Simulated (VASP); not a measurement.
# V: convergence, optical spectrum of independent particles

V, Im-3m (no. 229), 1 atom in the cell. PBE, independent-particle dielectric function; PAW potentials V_sv (PBE set). VASP 6.6.1.

Wanted: intraband plasma frequency within 3 %; spectrum broadened by 0.3 eV (imaginary part of ε) within 12 %.

POSCAR:
```
V
1.0
   -1.5143500000      1.5143500000      1.5143500000
    1.5143500000     -1.5143500000      1.5143500000
    1.5143500000      1.5143500000     -1.5143500000
V
1
Direct
    0.0000000000      0.0000000000      0.0000000000
```

The series start from Bands in all (NBANDS): 18; Plane-wave cutoff (eV): 310; k mesh: 19 × 19 × 19; Occupations (ISMEAR): 0. Each series keeps the choices made before it, and each single choice may use up half of a tolerance. Times cover all steps of a run.

## Bands in all (NBANDS)

| Bands in all (NBANDS) | Intraband plasma frequency (eV) | Spectrum broadened by 0.3 eV (imaginary part of ε), largest deviation against the largest value | Time (s) |
|---|---|---|---|
| 10 | 7.462 | 3.7 % | 13 |
| 14 | 7.462 | 0 % | 12 |
| 18 | 7.462 | 0 % | 14 |
| 24 | 7.462 | 0 % | 16 |
| 36 (reference) | 7.462 | 0 % | 17 |

## Plane-wave cutoff (eV)

| Plane-wave cutoff (eV) | Intraband plasma frequency (eV) | Spectrum broadened by 0.3 eV (imaginary part of ε), largest deviation against the largest value | Time (s) |
|---|---|---|---|
| 190 | 7.561 | 14 % | 8.1 |
| 230 | 7.401 | 2 % | 9.1 |
| 270 | 7.459 | 0.11 % | 12 |
| 310 | 7.462 | 0.27 % | 13 |
| 380 (reference) | 7.462 | 0 % | 14 |

## k mesh

| k mesh | Intraband plasma frequency (eV) | Spectrum broadened by 0.3 eV (imaginary part of ε), largest deviation against the largest value | Time (s) |
|---|---|---|---|
| 10 × 10 × 10 | 7.482 | 4.9 % | 7.3 |
| 14 × 14 × 14 | 7.095 | 2.6 % | 8.4 |
| 19 × 19 × 19 | 7.401 | 1.1 % | 9.1 |
| 25 × 25 × 25 | 7.437 | 0.4 % | 10 |
| 31 × 31 × 31 (reference) | 7.434 | 0 % | 14 |

## Occupations (ISMEAR)

| Occupations (ISMEAR) | Intraband plasma frequency (eV) | Spectrum broadened by 0.3 eV (imaginary part of ε), largest deviation against the largest value | Time (s) |
|---|---|---|---|
| 0 | 7.401 | 0 % | 9.1 |
| -1 | 6.858 | 23 % | 9.7 |
| 1 | 7.607 | 26 % | 10 |

## Question

The rows run from the loosest to the tightest (no order: occupations). For each series: choose the loosest value from which every tighter one stays within half of the tolerance; where there is no order, keep the first row unless others stay within half of the tolerance and take at least 30 % less time, and then take the fastest.

## Answer

- Bands in all (NBANDS): 10
- Plane-wave cutoff (eV): 230
- k mesh: 19 × 19 × 19
- Occupations (ISMEAR): 0

## All choices together

| Input | Intraband plasma frequency (eV) | Spectrum broadened by 0.3 eV (imaginary part of ε), largest deviation against the largest value | Time (s) |
|---|---|---|---|
| ground-state mesh, default bands (naive) | 7.883 | 10 % | 8.2 |
| chosen settings | 7.401 | 3.7 % | 9.1 |
| reference settings throughout | 7.494 | 0 % | 67 |

The tolerance is met.

## The input

INCAR.step1:
```
PREC = Accurate
ENCUT = 230
ISMEAR = 1
SIGMA = 0.1
EDIFF = 1E-7
LASPH = True
KPAR = 4
LWAVE = False
LCHARG = True
ISPIN = 2
MAGMOM = 2
LMAXMIX = 4
```

INCAR.step2:
```
PREC = Accurate
ENCUT = 230
ISMEAR = 0
SIGMA = 0.3
EDIFF = 1E-6
LASPH = True
KPAR = 4
LWAVE = False
LCHARG = False
ISPIN = 2
MAGMOM = 2
LMAXMIX = 4
ICHARG = 11
LOPTICS = True
NBANDS = 10
NEDOS = 3000
OMEGAMAX = 30
CSHIFT = 0.1
```

KPOINTS.step1:
```
k-points
0
Gamma
  12 12 12
```

KPOINTS.step2:
```
Automatic mesh
0
Gamma
  19 19 19
  0 0 0
```

Commands (each step's output is kept before the next begins):
```
cat potpaw_PBE.64/V_sv/POTCAR > POTCAR
cp INCAR.step1 INCAR
cp KPOINTS.step1 KPOINTS
mpirun -np 4 vasp_std > vasp.out
cp INCAR.step2 INCAR
cp KPOINTS.step2 KPOINTS
mpirun -np 4 vasp_std > vasp.out
```

Limits: Spectra are compared up to 10 eV; the smearing width was kept fixed.

The chosen input took VASP 6.6.1 9.1 s on 4 cores (Intel Xeon Platinum 8559C (Emerald Rapids)), a shared host.

## An input that fails: LPEAD on a metal

It runs to its end, but against the unchanged starting input it is off by 100 % in the intraband plasma frequency, 100 % in the spectrum broadened by 0.3 eV (imaginary part of ε).

k mesh: 19 × 19 × 19 becomes 10 × 10 × 10.

Changes against the starting input:
```
(step 2)
+ LPEAD = True
```
